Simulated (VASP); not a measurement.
# SnF4 (I4/mmm) in VASP: a series of runs

The runs below take SnF4 through single point, with r2SCAN.

Everything below comes from runs of VASP 6.6.1. Logs are shortened: lines on timing, memory, paths and dates and some standing lists are left out, and cuts for length are marked.

## 1. The cell of the first run

It takes space group I4/mmm (No. 139, tetragonal). Conventional cell: a = 4.212 Å, b = 4.212 Å, c = 7.613 Å, α = 90.00°, β = 90.00°, γ = 90.00°. Within 2.4 Å of Sn (site symmetry 4/mmm) lie 6 F at 1.80 to 2.11 Å. F (site symmetry 4mm) has 1 Sn at 1.80 Å within 2.4 Å. Within 3.0 Å of F (site symmetry mmm) lie 2 Sn at 2.11 Å and 12 F at 2.77 to 2.98 Å.

## 2. Single point, r2SCAN (strain +0.040 along x and y, -0.040 along z)

The input, POSCAR:

```
SnF4
1.0
   -2.1060000000      2.1060000000      3.8064000000
    2.1060000000     -2.1060000000      3.8064000000
    2.1060000000      2.1060000000     -3.8064000000
Sn F
1 4
Direct
    0.0000000000      0.0000000000      0.0000000000
    0.2370000000      0.2370000000      0.0000000000
    0.7630000000      0.7630000000      0.0000000000
    0.5000000000      0.0000000000      0.5000000000
    0.0000000000      0.5000000000      0.5000000000
```

The input, INCAR.step1:

```
  ALGO = Normal
  EDIFF = 1E-4
  ENCUT = 520
  GGA = PE
  ISMEAR = 0
  LASPH = T
  LCHARG = F
  LREAL = F
  LWAVE = T
  NBANDS = 29
  NELM = 100
  PREC = Accurate
  SIGMA = 0.05
```

The input, INCAR.step2:

```
  ALGO = Normal
  EDIFF = 1E-7
  ENCUT = 520
  ISIF = 2
  ISMEAR = 0
  ISTART = 1
  LASPH = T
  LCHARG = T
  LELF = T
  LMIXTAU = T
  LREAL = F
  LVHAR = T
  LWAVE = F
  METAGGA = R2SCAN
  NBANDS = 29
  NELM = 100
  PREC = Accurate
  SIGMA = 0.05
```

The input, KPOINTS:

```
k-points
0
Gamma
  8 8 8
```

Potentials or basis: VASP PAW PBE potentials, release 64 (Sn_d, F).

Started as:

```
$ cat potpaw_PBE.64/Sn_d/POTCAR potpaw_PBE.64/F/POTCAR > POTCAR
$ cp INCAR.step1 INCAR
$ mpirun -np 1 vasp_std > vasp.out
$ cp INCAR.step2 INCAR
$ mpirun -np 1 vasp_std > vasp.out
```

OUTCAR:

```text
EDIFF = 1E-7
   ENCUT = 520
   ISIF = 2
   ISMEAR = 0
   ISTART = 1
   LASPH = T
   LREAL = F
   METAGGA = R2SCAN
   NELM = 100
   PREC = Accurate

 ion  position               nearest neighbor table
   1  0.000  0.000  0.000-   2 1.80   3 1.80   4 2.11   5 2.11   5 2.11   4 2.11
   2  0.237  0.237  0.000-   1 1.80
   3  0.763  0.763  0.000-   1 1.80
   4  0.500  0.000  0.500-   1 2.11   1 2.11
   5  0.000  0.500  0.500-   1 2.11   1 2.11

  LATTYP: Found a body centered tetragonal cell.
 ALAT       =     4.2120000000
 C/A-ratio  =     1.8074074074

  Lattice vectors:

 A1 = (  -2.1060000000,   2.1060000000,   3.8064000000)
 A2 = (   2.1060000000,  -2.1060000000,   3.8064000000)
 A3 = (   2.1060000000,   2.1060000000,  -3.8064000000)

Analysis of symmetry for initial positions (statically):
=====================================================================
 Subroutine PRICEL returns:
 Original cell was already a primitive cell.

 Routine SETGRP: Setting up the symmetry group for a
 body centered tetragonal supercell.

 Subroutine GETGRP returns: Found 16 space group operations
 (whereof 16 operations were pure point group operations)
 out of a pool of 16 trial point group operations.

The static configuration has the point symmetry D_4h.

Analysis of symmetry for dynamics (positions and initial velocities):
=====================================================================
 Subroutine PRICEL returns:
 Original cell was already a primitive cell.

 Routine SETGRP: Setting up the symmetry group for a
 body centered tetragonal supercell.

 Subroutine GETGRP returns: Found 16 space group operations
 (whereof 16 operations were pure point group operations)
 out of a pool of 16 trial point group operations.

The dynamic configuration has the point symmetry D_4h.

 Subroutine INISYM returns: Found 16 space group operations
 (whereof 16 operations are pure point group operations),
 and found     1 'primitive' translations

----------------------------------------------------------------------------------------

                                     Primitive cell

  volume of cell :      67.5291

[... 91 lines left out ...]
   LASPH  =      T    aspherical Exc in radial PAW
   ENCUT  =  520.0 eV  38.22 Ry    6.18 a.u.   8.99  8.99  8.99*2*pi/ulx,y,z
   NELM   =    100;   NELMIN=  2; NELMDL=  0     # of ELM steps
   EDIFF  = 0.1E-06   stopping-criterion for ELM
   LREAL  =      F    real-space projection
   EDIFFG = 0.1E-05   stopping-criterion for IOM
   NSW    =      0    number of steps for IOM
   IBRION =     -1    ionic relax: 0-MD 1-quasi-New 2-CG
   NFREE  =      0    steps in history (QN), initial steepest desc. (CG)
   ISIF   =      2    stress and relaxation
   ISYM   =      2    0-nonsym 1-usesym 2-fastsym
   POTIM  = 0.5000    time-step for ionic-motion
   TEBEG  =    0.0;   TEEND  =   0.0 temperature during run
   PSTRESS=    0.0 pullay stress
   NELECT =      42.0000    total number of electrons
   NUPDOWN=      -1.0000    fix difference up-down
   EMIN   =  10.00;   EMAX   =-10.00  energy-range for DOS
   EFERMI =   0.00;   METHOD = LEGACY
   ISMEAR =     0;   SIGMA  =   0.05  broadening in eV -4-tet -1-fermi 0-gaus
   EFERMI_NEDOS =   21; number of points for ismear=-14 and -15
   IALGO  =     38    algorithm
   IMIX   =      4    mixing-type and parameters
     AMIX     =   0.40;   BMIX     =  1.00
     AMIX_MAG =   1.60;   BMIX_MAG =  1.00
  volume/ion in A,a.u.               =      13.51        91.14
  Fermi-wavevector in a.u.,A,eV,Ry     =   1.397422  2.640744 26.569293  1.952788
  Thomas-Fermi vector in A             =   2.520680
   LORBIT       =      0    0 simple, 1 ext, 2 COOP (PROOUT), +10 PAW based schemes
   METAGGA = R2SCAN    functional components
   LHFCALC =     F    Hartree Fock is set to
   AEXX    =    0.0000 exact exchange contribution
   IVDW    =     0    specifies the selected vdW correction
   LEPSILON=     F    determine dielectric tensor
   LRPA    =     F    only Hartree local field effects (RPA)
 non-spin polarized calculation
 Gauss-broadening in eV      SIGMA  =   0.05
  energy-cutoff  :      520.00
  volume of cell :       67.53
 maximum number of plane-waves:      1846
   NGX = 17   NGY = 17   NGZ = 17

 number of electron      42.0000009 magnetization

 Free energy of the ion-electron system (eV)
  ---------------------------------------------------
  ext. energy  EPLUGINS =         0.00000000
  ---------------------------------------------------
  free energy    TOTEN  =       -49.74329305 eV

  energy without entropy =      -49.74329305  energy(sigma->0) =      -49.74329305

 E-fermi :  -1.2082     XC(G=0): -10.1148

 val. band max:       -1.5003897048   @ k =   0.5000   0.5000   0.0000
 cond. band min:       3.4325023385   @ k =   0.0000   0.0000   0.0000
 fundamental gap:      4.9328920433
 Fermi energy:        -1.2081861617

 k-point     1 :       0.0000    0.0000    0.0000
  band No.  band energies     occupation
      1     -24.3239      2.00000
      2     -23.4404      2.00000
      3     -23.3581      2.00000
      4     -22.6912      2.00000
      5     -20.3828      2.00000
      6     -20.2430      2.00000
[... 757 lines left out ...]
     28      15.8628      0.00000
     29      16.8518      0.00000

 [... further k-points ...]

------------------------ aborting loop because EDIFF is reached ----------------------------------------

  FORCE on cell =-STRESS in cart. coord.  units (eV):
  Direction    XX          YY          ZZ          XY          YZ          ZX
  --------------------------------------------------------------------------------------
  -------------------------------------------------------------------------------------
  Total       -2.9968748     -2.9968748     10.2369884      0.0000000      0.0000000      0.0000000
  in kB      -71.1030185    -71.1030185    242.8799387      0.0000000      0.0000000      0.0000000
  external PRESSURE =      33.5579673 kB  Pullay stress =       0.0000000 kB

 VOLUME and BASIS-vectors are now :
 -----------------------------------------------------------------------------
  energy-cutoff  :      520.00
  volume of cell :       67.53
      direct lattice vectors                 reciprocal lattice vectors
    -2.106000000  2.106000000  3.806400000     0.000000000  0.237416904  0.131357713
     2.106000000 -2.106000000  3.806400000     0.237416904  0.000000000  0.131357713
     2.106000000  2.106000000 -3.806400000     0.237416904  0.237416904  0.000000000

 POSITION                                       TOTAL-FORCE (eV/Angst)
 -----------------------------------------------------------------------------------
      0.00000      0.00000      0.00000         0.000000      0.000000      0.000000
      0.00000      0.00000      1.80423        -0.000000     -0.000000      2.771335
      0.00000      0.00000      5.80857         0.000000      0.000000     -2.771335
      0.00000      2.10600      0.00000         0.000000      0.000000      0.000000
      2.10600      0.00000      0.00000         0.000000      0.000000      0.000000
 -----------------------------------------------------------------------------------
    total drift:                                0.000000      0.000000     -0.000000

  FREE ENERGIE OF THE ION-ELECTRON SYSTEM (eV)
  ---------------------------------------------------
  free  energy   TOTEN  =       -49.7432930466 eV

  energy  without entropy=      -49.7432930466  energy(sigma->0) =      -49.74329305
```

OSZICAR.step1:

```text
N       E                     dE             d eps       ncg     rms          rms(c)
DAV:   1     0.503396491133E+03    0.50340E+03   -0.22272E+04  3736   0.194E+03
DAV:   2     0.323853720592E+02   -0.47101E+03   -0.44777E+03  3980   0.584E+02
DAV:   3    -0.235685104056E+02   -0.55954E+02   -0.55541E+02  3810   0.169E+02
DAV:   4    -0.254716089319E+02   -0.19031E+01   -0.19007E+01  4027   0.344E+01
DAV:   5    -0.255192040786E+02   -0.47595E-01   -0.47593E-01  4057   0.545E+00    0.117E+01
DAV:   6    -0.225308116887E+02    0.29884E+01   -0.80240E+00  5059   0.391E+01    0.531E+00
DAV:   7    -0.224756172265E+02    0.55194E-01   -0.49109E-01  4239   0.537E+00    0.244E+00
DAV:   8    -0.224447981818E+02    0.30819E-01   -0.73218E-02  4842   0.307E+00    0.509E-01
DAV:   9    -0.224452954648E+02   -0.49728E-03   -0.12990E-02  5196   0.155E+00    0.135E-01
DAV:  10    -0.224457772557E+02   -0.48179E-03   -0.28734E-03  3669   0.376E-01    0.755E-02
DAV:  11    -0.224458865133E+02   -0.10926E-03   -0.12821E-04  2899   0.934E-02    0.281E-02
DAV:  12    -0.224458916877E+02   -0.51743E-05   -0.17215E-05  1846   0.503E-02
   1 F= -.22445892E+02 E0= -.22445892E+02  d E =-.445290E-19
```

It took 17 min on 1 thread of Oxide Virtual Turin-like, shared host; peak memory 0.24 GiB.

Results:

```yaml
Free_energy: -49.7433 eV
Pressure: 3.4 GPa
Largest_force: 2.771 eV/Å
Band_gap_on_the_k_mesh: 4.93 eV (least direct gap 5.18 eV)
```

Forces on the atoms (eV/Å):
```
Sn   0.000  0.000  0.000
F    0.000  0.000  2.771
F    0.000  0.000 -2.771
F    0.000  0.000  0.000
F    0.000  0.000  0.000
```

Stress tensor (GPa, compression positive):
```
-7.11  0.00  0.00
 0.00 -7.11  0.00
 0.00  0.00 24.29
```

Levels at points of the mesh, in eV from the valence-band top:
```tsv
k point	band 18	band 19	band 20	band 21	band 22	band 23	band 24	band 25
(0.00, 0.00, 0.00)	-0.98	-0.52	-0.25	-0.25	4.93	13.19	13.87	13.87
(0.50, 0.00, 0.00)	-0.66	-0.49	-0.42	-0.13	7.46	10.62	13.49	13.66
(0.50, 0.50, 0.00)	-0.40	-0.39	-0.05	0.00	9.15	10.07	10.60	13.16
(0.50, 0.50, 0.50)	-0.58	-0.58	-0.20	-0.20	6.20	12.05	14.26	14.30
```

Caveat: the cell differs from its parent crystal (strain +0.040 along x and y, -0.040 along z); the stress differs along the axes, from -7 to 24 GPa; the PAW data sets were made with another functional, which shifts forces and pressure a little; spin-orbit coupling is left out, which moves the levels of the heavy elements. A k mesh can miss the band edges.

## 3. Single point, r2SCAN (strain +0.000 along x and y, +0.040 along z)

POSCAR: that of step 2 with these lines changed.

```diff
@@ -2,5 +2,5 @@
 1.0
-   -2.1060000000      2.1060000000      3.8064000000
-    2.1060000000     -2.1060000000      3.8064000000
-    2.1060000000      2.1060000000     -3.8064000000
+   -2.0250000000      2.0250000000      4.1236000000
+    2.0250000000     -2.0250000000      4.1236000000
+    2.0250000000      2.0250000000     -4.1236000000
 Sn F
```

The input, INCAR.step1:

```
PREC     = Accurate       # precision mode
ENCUT    = 520            # plane-wave cutoff, eV
ISMEAR   = 0              # smearing method
SIGMA    = 0.05           # smearing width, eV
LREAL    = False          # projectors in reciprocal space
LASPH    = True           # aspherical terms in the spheres
NELM     = 60             # most SCF steps
NBANDS   = 29             # bands
GGA      = PE             # functional
ALGO     = Normal         # electronic algorithm
EDIFF    = 1E-4           # SCF threshold, eV
LWAVE    = True           # write WAVECAR
LCHARG   = False          # write CHGCAR
```

The input, INCAR.step2:

```
PREC     = Accurate       # precision mode
ENCUT    = 520            # plane-wave cutoff, eV
EDIFF    = 1E-7           # SCF threshold, eV
ISMEAR   = 0              # smearing method
SIGMA    = 0.05           # smearing width, eV
LREAL    = False          # projectors in reciprocal space
LASPH    = True           # aspherical terms in the spheres
NELM     = 60             # most SCF steps
ALGO     = Normal         # electronic algorithm
ISIF     = 2              # what is computed and relaxed
LWAVE    = False          # write WAVECAR
LCHARG   = False          # write CHGCAR
METAGGA  = R2SCAN         # meta-GGA
LMIXTAU  = True         
NBANDS   = 29             # bands
ISTART   = 1
```

The input, KPOINTS:

```
Automatic mesh
0
Gamma
  8 8 8
```

Potentials or basis: VASP PAW PBE potentials, release 64 (Sn_d, F).

Started as:

```
$ cat potpaw_PBE.64/Sn_d/POTCAR potpaw_PBE.64/F/POTCAR > POTCAR
$ cp INCAR.step1 INCAR
$ mpirun -np 1 vasp_std > vasp.out
$ cp INCAR.step2 INCAR
$ mpirun -np 1 vasp_std > vasp.out
```

It took 16 min on 1 thread of Oxide Virtual Turin-like, shared host; peak memory 0.27 GiB.

Results (log left out):

```
Free energy            : -49.9856 eV
Pressure               : -3.2 GPa
Largest force          : 1.155 eV/Å
Band gap on the k mesh : 3.43 eV (least direct gap 3.65 eV)
```

Forces on the atoms (eV/Å):
```
Sn   0.000  0.000  0.000
F    0.000  0.000 -1.155
F    0.000  0.000  1.155
F    0.000  0.000  0.000
F    0.000  0.000  0.000
```

Stress tensor (GPa, compression positive):
```
  1.81   0.00   0.00
  0.00   1.81   0.00
  0.00   0.00 -13.14
```

Levels at points of the mesh, in eV from the valence-band top:
| k point | band 17 | band 18 | band 19 | band 20 | band 21 | band 22 | band 23 | band 24 | band 25 | band 26 |
| --- | --- | --- | --- | --- | --- | --- | --- | --- | --- | --- |
| (0.00, 0.00, 0.00) | -1.52 | -1.22 | -1.22 | -0.22 | -0.22 | 3.43 | 11.97 | 13.34 | 13.34 | 14.01 |
| (0.50, 0.00, 0.00) | -1.50 | -0.85 | -0.74 | -0.66 | -0.61 | 6.11 | 9.80 | 12.10 | 12.90 | 14.51 |
| (0.50, 0.50, 0.00) | -1.76 | -1.19 | -0.91 | -0.21 | 0.00 | 7.97 | 9.29 | 9.84 | 11.41 | 14.27 |
| (0.50, 0.50, 0.50) | -2.13 | -1.12 | -1.12 | -0.15 | -0.15 | 4.51 | 10.66 | 12.78 | 13.83 | 13.83 |

Caveat: the cell differs from its parent crystal (strain +0.000 along x and y, +0.040 along z); the stress differs along the axes, from -13 to 2 GPa; the PAW data sets were made with another functional, which shifts forces and pressure a little; spin-orbit coupling is left out, which moves the levels of the heavy elements.
